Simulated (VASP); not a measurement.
# Gap, carriers and strain in SiC (F-43m), part 2 of 3

Wanted: where the band edges of SiC lie, how heavy the carriers are and how strain moves the gap. The start is a cell from a database of measured crystal structures.

VASP 6.6.1, plane waves and PAW; the level of theory is named at each step.

So far, least gap on mesh and path (eV): step 3 (bands on a dense mesh, LDA) 1.30; step 5 (bands with spin-orbit coupling, LDA, spin-orbit coupling) 1.30.

### 8. Bands on the mesh of the strain series

The unstrained gap is taken on the mesh of the strained cells, so that mesh errors cancel.

Contents of INCAR:

```
SYSTEM = SiC
PREC = Accurate
ENCUT = 520
EDIFF = 1E-06
NELM = 100
ISMEAR = 0
SIGMA = 0.02
LREAL = .FALSE.
ALGO = Normal
GGA = CA
NBANDS = 16
LORBIT = 11
LWAVE = .FALSE.
LCHARG = .FALSE.
KPAR = 4
ISIF = 2
```

Contents of POSCAR:

```
SiC
1.0
    0.0000000000      2.1790000000      2.1790000000
    2.1790000000      0.0000000000      2.1790000000
    2.1790000000      2.1790000000      0.0000000000
Si C
1 1
Direct
    0.0000000000      0.0000000000      0.0000000000
    0.2500000000      0.2500000000      0.2500000000
```

Contents of KPOINTS:

```
Automatic mesh
0
Gamma
10 10 10
0 0 0
```

Contents of KPOINTS_OPT:

```
Line mode
16
Line-mode
Reciprocal
  0.00000000   0.00000000   0.00000000 GAMMA
  0.50000000   0.00000000   0.50000000 X

  0.50000000   0.00000000   0.50000000 X
  0.50000000   0.25000000   0.75000000 W

  0.50000000   0.25000000   0.75000000 W
  0.37500000   0.37500000   0.75000000 K

  0.37500000   0.37500000   0.75000000 K
  0.00000000   0.00000000   0.00000000 GAMMA

  0.00000000   0.00000000   0.00000000 GAMMA
  0.50000000   0.50000000   0.50000000 L

  0.50000000   0.50000000   0.50000000 L
  0.62500000   0.25000000   0.62500000 U

  0.62500000   0.25000000   0.62500000 U
  0.50000000   0.25000000   0.75000000 W

  0.50000000   0.25000000   0.75000000 W
  0.50000000   0.50000000   0.50000000 L

  0.50000000   0.50000000   0.50000000 L
  0.37500000   0.37500000   0.75000000 K

  0.62500000   0.25000000   0.62500000 U
  0.50000000   0.00000000   0.50000000 X
```

Potentials, in the order of the species: Si and C (LDA family, release 64).

Command:

```
$ mpirun -np 4 vasp_std
```

Run time: 3.2 s. Hardware: 4 MPI ranks of Intel Xeon 6975P-C (Granite Rapids), shared host; peak memory 0.5 GiB; 11 s of CPU time.

Numbers from this step:

```yaml
scf_cycles: 11
bands: 16
irreducible_k_points: 47
fermi_energy: 8.199 eV
pressure: -4.025 GPa
least_gap_on_mesh_and_path: 1.304 eV
least_direct_gap_on_mesh_and_path: 4.498 eV
least_direct_gap_at_k: 0.5, 0, 0.5
```

The electronic bands at the labelled points (eV, zero at the valence-band top; v1 is the highest filled band, c1 the lowest empty one):

```tsv
point	v3	v2	v1	c1	c2	c3	c4
Γ	0.00	0.00	0.00	6.29	7.19	7.19	7.19
0.53 of the way	-3.63	-2.09	-2.09	3.67	5.98	10.76	10.76
X	-7.81	-3.19	-3.19	1.30	4.19	13.83	13.83
0.47 of the way	-7.54	-4.00	-3.98	2.82	5.69	12.03	13.32
W	-7.03	-5.02	-4.71	5.13	9.34	9.36	9.61
0.47 of the way	-7.16	-5.38	-3.69	4.25	8.00	10.25	11.37
K	-7.28	-5.57	-2.60	3.03	7.65	11.70	12.30
0.47 of the way	-4.76	-3.24	-0.65	6.46	7.95	8.26	9.04
Γ	0.00	0.00	0.00	6.29	7.19	7.19	7.19
0.47 of the way	-3.88	-0.55	-0.55	6.01	7.81	7.81	9.08
L	-8.56	-1.05	-1.05	5.39	7.13	7.13	9.92
0.53 of the way	-7.94	-3.61	-1.80	4.54	8.18	9.05	10.95
U	-7.28	-5.57	-2.60	3.03	7.65	11.70	12.30
0.53 of the way	-7.16	-5.38	-3.69	4.25	8.00	10.25	11.37
W	-7.03	-5.02	-4.71	5.13	9.34	9.36	9.61
0.53 of the way	-7.93	-3.48	-2.12	5.21	7.09	9.73	10.91
L	-8.56	-1.05	-1.05	5.39	7.13	7.13	9.92
0.53 of the way	-7.94	-3.61	-1.80	4.54	8.18	9.05	10.95
K	-7.28	-5.57	-2.60	3.03	7.65	11.70	12.30
jump to U	-7.28	-5.57	-2.60	3.03	7.65	11.70	12.30
0.53 of the way	-7.67	-4.14	-3.06	1.97	5.05	13.25	13.44
X	-7.81	-3.19	-3.19	1.30	4.19	13.83	13.83
```

Of the projections kept (Si, C), the largest for each band there; the rest of the weight can lie on other orbitals:

```tsv
point	v3	v2	v1	c1	c2	c3	c4
Γ	C 0.89	C 0.89	C 0.89	C 0.79	Si 0.98	Si 0.98	Si 0.98
X	Si 0.65	C 0.58	C 0.58	Si 0.50	Si 0.89	C 0.59	C 0.59
W	Si 0.69	C 0.61	Si 0.54	C 0.98	C 0.55	Si 0.69	Si 0.71
K	Si 0.66	C 0.52	C 0.61	Si 0.53	C 0.54	C 0.51	C 0.65
Γ	C 0.89	C 0.89	C 0.89	C 0.79	Si 0.98	Si 0.98	Si 0.98
L	Si 0.61	C 0.73	C 0.73	Si 0.58	Si 0.91	Si 0.91	C 0.93
```

The path shows an indirect gap of 1.30 eV (valence top at Γ, conduction bottom at X). The least direct gap is 4.50 eV.

### 9. Strained cell, atoms relaxed, strain hydrostatic -0.5 %

Strain can move atoms inside the cell where symmetry leaves them free, so a relaxation comes before the gap is read.

INCAR: that of step 8 with these lines changed.

```diff
@@ -10,3 +10,3 @@
 GGA = CA
-NBANDS = 16
+NBANDS = 10
 LORBIT = 11
@@ -15,2 +15,5 @@
 KPAR = 4
+IBRION = 2
+NSW = 30
 ISIF = 2
+EDIFFG = -0.003
```

Contents of POSCAR:

```
SiC
1.0
    0.0000000000      2.1681050000      2.1681050000
    2.1681050000      0.0000000000      2.1681050000
    2.1681050000      2.1681050000      0.0000000000
Si C
1 1
Direct
    0.0000000000      0.0000000000      0.0000000000
    0.2500000000      0.2500000000      0.2500000000
```

KPOINTS is that of step 8.

Command:

```
$ mpirun -np 4 vasp_std
```

The job ended after 1.4 s (4 MPI ranks; peak memory 0.46 GiB; 3.3 s of CPU time).

The forces vanish from the start, and no atom moves.

Numbers from this step:

```
bands                          : 10
Fermi energy                   : 8.373 eV
pressure                       : -0.7257 GPa
least direct gap at k          : 0.5, 0.5, 0
gap on the k-mesh              : 1.291 eV
least direct gap on the k-mesh : 4.514 eV
```

### 10. Bands of the strained cell, strain hydrostatic -0.5 %

The gap is read at the strained, relaxed geometry.

INCAR: that of step 9 with these lines changed.

```diff
@@ -10,3 +10,3 @@
 GGA = CA
-NBANDS = 10
+NBANDS = 16
 LORBIT = 11
@@ -15,5 +15,2 @@
 KPAR = 4
-IBRION = 2
-NSW = 30
 ISIF = 2
-EDIFFG = -0.003
```

POSCAR is that of step 9.

KPOINTS is that of step 9.

KPOINTS_OPT is that of step 8.

Command:

```
$ mpirun -np 4 vasp_std
```

The job ended after 3.2 s (4 MPI ranks; peak memory 0.51 GiB; 11 s of CPU time).

This step gave:

```yaml
bands: 16
fermi_energy: 8.412 eV
pressure: -0.7256 GPa
least_gap_on_mesh_and_path: 1.291 eV
least_direct_gap_on_mesh_and_path: 4.514 eV
least_direct_gap_at_k: 0.5, 0, 0.5
```

The electronic bands at the labelled points (eV, zero at the valence-band top; v1 is the highest filled band, c1 the lowest empty one):

```tsv
point	v3	v2	v1	c1	c2	c3	c4
Γ	0.00	0.00	0.00	6.47	7.30	7.30	7.30
0.47 of the way	-2.97	-1.80	-1.80	4.33	6.58	10.26	10.26
X	-7.86	-3.22	-3.22	1.29	4.24	14.00	14.00
0.53 of the way	-7.50	-4.22	-4.18	3.19	6.16	11.74	13.10
W	-7.05	-5.09	-4.77	5.15	9.49	9.51	9.68
0.53 of the way	-7.21	-5.49	-3.52	4.05	8.00	10.58	11.76
K	-7.31	-5.65	-2.62	3.05	7.73	11.83	12.47
0.47 of the way	-4.78	-3.27	-0.65	6.54	8.07	8.36	9.17
Γ	0.00	0.00	0.00	6.47	7.30	7.30	7.30
0.53 of the way	-4.69	-0.66	-0.66	6.01	7.85	7.85	9.53
L	-8.64	-1.06	-1.06	5.53	7.19	7.19	10.00
0.47 of the way	-8.15	-3.17	-1.67	4.88	7.92	8.73	11.13
U	-7.31	-5.65	-2.62	3.05	7.73	11.83	12.47
0.47 of the way	-7.21	-5.49	-3.52	4.05	8.00	10.58	11.76
W	-7.05	-5.09	-4.77	5.15	9.49	9.51	9.68
0.47 of the way	-7.82	-3.96	-2.46	5.14	7.41	10.41	10.94
L	-8.64	-1.06	-1.06	5.53	7.19	7.19	10.00
0.53 of the way	-8.01	-3.64	-1.81	4.58	8.30	9.14	11.10
K	-7.31	-5.65	-2.62	3.05	7.73	11.83	12.47
jump to U	-7.31	-5.65	-2.62	3.05	7.73	11.83	12.47
0.47 of the way	-7.68	-4.40	-3.05	2.11	5.38	13.24	13.50
X	-7.86	-3.22	-3.22	1.29	4.24	14.00	14.00
```

Of the projections kept (Si, C), the largest for each band there; the rest of the weight can lie on other orbitals:

```tsv
point	v3	v2	v1	c1	c2	c3	c4
Γ	C 0.89	C 0.89	C 0.89	C 0.80	Si 0.98	Si 0.98	Si 0.98
X	Si 0.65	C 0.58	C 0.58	Si 0.50	Si 0.90	C 0.60	C 0.60
W	Si 0.69	C 0.61	Si 0.54	C 0.98	Si 0.69	C 0.54	Si 0.70
K	Si 0.66	C 0.52	C 0.61	Si 0.53	C 0.54	C 0.51	C 0.65
Γ	C 0.89	C 0.89	C 0.89	C 0.80	Si 0.98	Si 0.98	Si 0.98
L	Si 0.61	C 0.73	C 0.73	Si 0.58	Si 0.91	Si 0.91	C 0.93
```

The path shows an indirect gap of 1.29 eV (valence top at Γ, conduction bottom at X). The least direct gap is 4.51 eV.

### 11. Strained cell, atoms relaxed, strain hydrostatic 0.5 %

INCAR: that of step 10 with these lines changed.

```diff
@@ -10,3 +10,3 @@
 GGA = CA
-NBANDS = 16
+NBANDS = 10
 LORBIT = 11
@@ -15,2 +15,5 @@
 KPAR = 4
+IBRION = 2
+NSW = 30
 ISIF = 2
+EDIFFG = -0.003
```

Contents of POSCAR:

```
SiC
1.0
    0.0000000000      2.1898950000      2.1898950000
    2.1898950000      0.0000000000      2.1898950000
    2.1898950000      2.1898950000      0.0000000000
Si C
1 1
Direct
    0.0000000000      0.0000000000      0.0000000000
    0.2500000000      0.2500000000      0.2500000000
```

KPOINTS is that of step 10.

Command:

```
$ mpirun -np 4 vasp_std
```

Wall time 1.4 s (4 MPI ranks); peak memory 0.46 GiB; 3.5 s of CPU time.

The forces vanish from the start, and no atom moves.

### 12. Bands of the strained cell, strain hydrostatic 0.5 %

INCAR: that of step 11 with these lines changed.

```diff
@@ -10,3 +10,3 @@
 GGA = CA
-NBANDS = 10
+NBANDS = 16
 LORBIT = 11
@@ -15,5 +15,2 @@
 KPAR = 4
-IBRION = 2
-NSW = 30
 ISIF = 2
-EDIFFG = -0.003
```

POSCAR is that of step 11.

KPOINTS is that of step 11.

KPOINTS_OPT is that of step 10.

Command:

```
$ mpirun -np 4 vasp_std
```

The job ended after 3.4 s (4 MPI ranks; peak memory 0.54 GiB).

The run ends at a pressure of -7.12 GPa.

### 13. Strained cell, atoms relaxed, strain along x -0.5 %

INCAR: that of step 12 with these lines changed.

```diff
@@ -10,3 +10,3 @@
 GGA = CA
-NBANDS = 16
+NBANDS = 10
 LORBIT = 11
@@ -15,2 +15,5 @@
 KPAR = 4
+IBRION = 2
+NSW = 30
 ISIF = 2
+EDIFFG = -0.003
```

Contents of POSCAR:

```
SiC
1.0
    0.0000000000      2.1790000000      2.1790000000
    2.1681050000      0.0000000000      2.1790000000
    2.1681050000      2.1790000000      0.0000000000
Si C
1 1
Direct
    0.0000000000      0.0000000000      0.0000000000
    0.2500000000      0.2500000000      0.2500000000
```

KPOINTS is that of step 12.

Command:

```
$ mpirun -np 4 vasp_std
```

Run time: 2 s. Hardware: 4 MPI ranks; peak memory 0.5 GiB; 5.7 s of CPU time.

The run keeps the 8 symmetry operations of its start, so it cannot find a distortion of lower symmetry.

The forces vanish from the start, and no atom moves.

### 14. Bands of the strained cell, strain along x -0.5 %

INCAR: that of step 13 with these lines changed.

```diff
@@ -10,3 +10,3 @@
 GGA = CA
-NBANDS = 10
+NBANDS = 16
 LORBIT = 11
@@ -15,5 +15,2 @@
 KPAR = 4
-IBRION = 2
-NSW = 30
 ISIF = 2
-EDIFFG = -0.003
```

POSCAR is that of step 13.

KPOINTS is that of step 13.

Contents of KPOINTS_OPT:

```
Line mode
16
Line-mode
Reciprocal
  0.00000000   0.00000000   0.00000000 GAMMA
  0.50000000   0.00000000   0.50000000 X

  0.50000000   0.00000000   0.50000000 X
  0.75251888   0.25251888   0.50000000 Y

  0.75251888   0.25251888   0.50000000 Y
  0.75251888   0.37625944   0.37625944 S

  0.75251888   0.37625944   0.37625944 S
  0.00000000   0.00000000   0.00000000 GAMMA

  0.00000000   0.00000000   0.00000000 GAMMA
  0.00000000  -0.50000000  -0.50000000 Z

  0.00000000  -0.50000000  -0.50000000 Z
  0.24748112  -0.37625944  -0.37625944 S1

  0.24748112  -0.37625944  -0.37625944 S1
  0.50000000   0.00000000   0.00000000 N

  0.50000000   0.00000000   0.00000000 N
  0.50000000  -0.25000000   0.25000000 P

  0.50000000  -0.25000000   0.25000000 P
  0.24748112  -0.50000000  -0.25251888 Y1

  0.24748112  -0.50000000  -0.25251888 Y1
  0.00000000  -0.50000000  -0.50000000 Z

  0.50000000   0.00000000   0.50000000 X
  0.50000000  -0.25000000   0.25000000 P
```

Command:

```
$ mpirun -np 4 vasp_std
```

Run time: 4.6 s. Hardware: 4 MPI ranks; peak memory 0.58 GiB.

The run ends at a pressure of -2.95 GPa.

### 15. Strained cell, atoms relaxed, strain along x 0.5 %

INCAR: that of step 14 with these lines changed.

```diff
@@ -10,3 +10,3 @@
 GGA = CA
-NBANDS = 16
+NBANDS = 10
 LORBIT = 11
@@ -15,2 +15,5 @@
 KPAR = 4
+IBRION = 2
+NSW = 30
 ISIF = 2
+EDIFFG = -0.003
```

Contents of POSCAR:

```
SiC
1.0
    0.0000000000      2.1790000000      2.1790000000
    2.1898950000      0.0000000000      2.1790000000
    2.1898950000      2.1790000000      0.0000000000
Si C
1 1
Direct
    0.0000000000      0.0000000000      0.0000000000
    0.2500000000      0.2500000000      0.2500000000
```

KPOINTS is that of step 14.

Command:

```
$ mpirun -np 4 vasp_std
```

Wall time 2 s (4 MPI ranks); peak memory 0.49 GiB.

The forces vanish from the start, and no atom moves.

### 16. Bands of the strained cell, strain along x 0.5 %

INCAR: that of step 15 with these lines changed.

```diff
@@ -10,3 +10,3 @@
 GGA = CA
-NBANDS = 10
+NBANDS = 16
 LORBIT = 11
@@ -15,5 +15,2 @@
 KPAR = 4
-IBRION = 2
-NSW = 30
 ISIF = 2
-EDIFFG = -0.003
```

POSCAR is that of step 15.

KPOINTS is that of step 15.

Contents of KPOINTS_OPT:

```
Line mode
16
Line-mode
Reciprocal
  0.00000000   0.00000000   0.00000000 GAMMA
 -0.50000000  -0.50000000   0.00000000 X

 -0.50000000  -0.50000000   0.00000000 X
 -0.74751863  -0.50000000  -0.24751863 Y

 -0.74751863  -0.50000000  -0.24751863 Y
 -0.74751863  -0.37375931  -0.37375931 S

 -0.74751863  -0.37375931  -0.37375931 S
  0.00000000   0.00000000   0.00000000 GAMMA

  0.00000000   0.00000000   0.00000000 GAMMA
  0.00000000   0.50000000   0.50000000 Z

  0.00000000   0.50000000   0.50000000 Z
 -0.25248137   0.37375931   0.37375931 S1

 -0.25248137   0.37375931   0.37375931 S1
 -0.50000000   0.00000000   0.00000000 N

 -0.50000000   0.00000000   0.00000000 N
 -0.50000000  -0.25000000   0.25000000 P

 -0.50000000  -0.25000000   0.25000000 P
 -0.25248137   0.24751863   0.50000000 Y1

 -0.25248137   0.24751863   0.50000000 Y1
  0.00000000   0.50000000   0.50000000 Z

 -0.50000000  -0.50000000   0.00000000 X
 -0.50000000  -0.25000000   0.25000000 P
```

Command:

```
$ mpirun -np 4 vasp_std
```

The job ended after 4.8 s (4 MPI ranks; peak memory 0.62 GiB; 17 s of CPU time).

Within 0.02 Å the cell has space group F-43m; at a tight tolerance a small distortion makes it I-4m2.

Electronic bands along the path, in eV, zero at the valence-band top; v1 is the highest filled band, c1 the lowest empty one:

```tsv
point	v3	v2	v1	c1	c2	c3	c4
Γ	-0.03	0.00	0.00	6.22	7.14	7.14	7.16
0.53 of the way	-3.62	-2.12	-2.10	3.64	5.93	10.63	10.76
X	-7.79	-3.22	-3.21	1.28	4.13	13.67	13.83
0.47 of the way	-7.52	-4.01	-3.98	2.77	5.60	12.07	13.33
Y	-7.04	-5.01	-4.71	5.13	9.25	9.36	9.65
0.47 of the way	-7.17	-5.38	-3.66	4.31	8.07	10.19	11.24
S	-7.30	-5.58	-2.56	3.08	7.72	11.63	12.18
0.53 of the way	-4.10	-2.66	-0.42	6.83	7.57	7.99	8.78
Γ	-0.03	0.00	0.00	6.22	7.14	7.14	7.16
0.53 of the way	-3.67	-2.07	-2.07	3.65	5.97	10.70	10.70
Z	-7.85	-3.16	-3.16	1.33	4.22	13.77	13.77
0.47 of the way	-7.71	-4.12	-3.02	2.00	5.10	13.19	13.37
S1	-7.30	-5.58	-2.56	3.08	7.72	11.63	12.18
0.47 of the way	-7.94	-3.64	-1.76	4.57	8.11	9.03	10.89
N	-8.54	-1.09	-1.03	5.33	7.06	7.13	9.88
0.53 of the way	-7.74	-3.92	-2.44	5.06	7.18	10.24	10.78
P	-7.02	-5.00	-4.70	5.07	9.23	9.23	9.52
0.47 of the way	-7.27	-5.55	-2.65	3.01	7.55	11.53	12.36
Y1	-7.04	-5.01	-4.71	5.13	9.25	9.36	9.65
0.47 of the way	-7.49	-4.16	-4.12	3.24	6.14	11.52	12.80
Z	-7.85	-3.16	-3.16	1.33	4.22	13.77	13.77
jump to X	-7.79	-3.22	-3.21	1.28	4.13	13.67	13.83
0.53 of the way	-7.44	-4.18	-4.14	3.14	6.01	11.45	12.83
P	-7.02	-5.00	-4.70	5.07	9.23	9.23	9.52
```

Of the projections kept (Si, C), the largest for each band there; the rest of the weight can lie on other orbitals:

```tsv
point	v3	v2	v1	c1	c2	c3	c4
Γ	C 0.89	C 0.89	C 0.89	C 0.79	Si 0.98	Si 0.98	Si 0.98
X	Si 0.65	C 0.58	C 0.58	Si 0.51	Si 0.89	C 0.60	C 0.59
Y	Si 0.69	C 0.61	Si 0.54	C 0.98	C 0.54	Si 0.69	Si 0.64
S	Si 0.67	C 0.52	C 0.61	Si 0.53	C 0.55	C 0.51	C 0.67
Γ	C 0.89	C 0.89	C 0.89	C 0.79	Si 0.98	Si 0.98	Si 0.98
Z	Si 0.66	C 0.58	C 0.58	Si 0.50	Si 0.89	C 0.59	C 0.59
```

### 17. Deformation of the gap

This step: gap under strain, LDA; plane waves and PAW (VASP 6.6.1).

The slopes are differences of the gaps above.

No new run; the numbers come from the runs before.

Linear strain along the axis, or along all three; slopes differ where strain splits an edge or moves it to another point. Gap under strain:

```tsv
strain	gap at -0.5 % (eV)	gap unstrained (eV)	gap at +0.5 % (eV)	slope under compression (eV per unit strain)	slope under tension (eV per unit strain)
hydrostatic	1.291	1.304	1.317	2.58	2.52
along x	1.247	1.304	1.282	11.5	-4.46
```

### 18. Orbitals for bands with HSE06

This step: PBE; plane waves and PAW (Si, C) (VASP 6.6.1).

The hybrid starts from PBE orbitals, which saves many expensive cycles.

Contents of INCAR:

```
SYSTEM = SiC
PREC = Accurate
ENCUT = 520
EDIFF = 1E-05
NELM = 100
ISMEAR = 0
SIGMA = 0.02
LREAL = .FALSE.
ALGO = Normal
GGA = PE
NBANDS = 10
LORBIT = 11
LWAVE = .TRUE.
LCHARG = .FALSE.
KPAR = 4
```

Contents of POSCAR:

```
SiC
1.0
    0.0000000000      2.1790000000      2.1790000000
    2.1790000000      0.0000000000      2.1790000000
    2.1790000000      2.1790000000      0.0000000000
Si C
1 1
Direct
    0.0000000000      0.0000000000      0.0000000000
    0.2500000000      0.2500000000      0.2500000000
```

Contents of KPOINTS:

```
Automatic mesh
0
Gamma
6 6 6
0 0 0
```

Command:

```
$ mpirun -np 4 vasp_std
```

Wall time 1.2 s (4 MPI ranks); peak memory 0.47 GiB; 2.7 s of CPU time.

(Continued in part 3 of 3.)

[Lines on the potential files, build, host, timing and source positions are cut from VASP's logs without a mark.]

[Logs are printed without paths, hosts, clocks, repeated set-up lines and the standing remarks that a program may print on its own settings, such as how far it seeks lower states.]

[Hosts, paths, dates, database ids (printed as entryN), source tags and the programs' standing remarks are cut or masked in the printed files.]

[In band tables of VASP the shares of atoms and orbitals are scaled to a sum of 1 inside the atoms' spheres.]
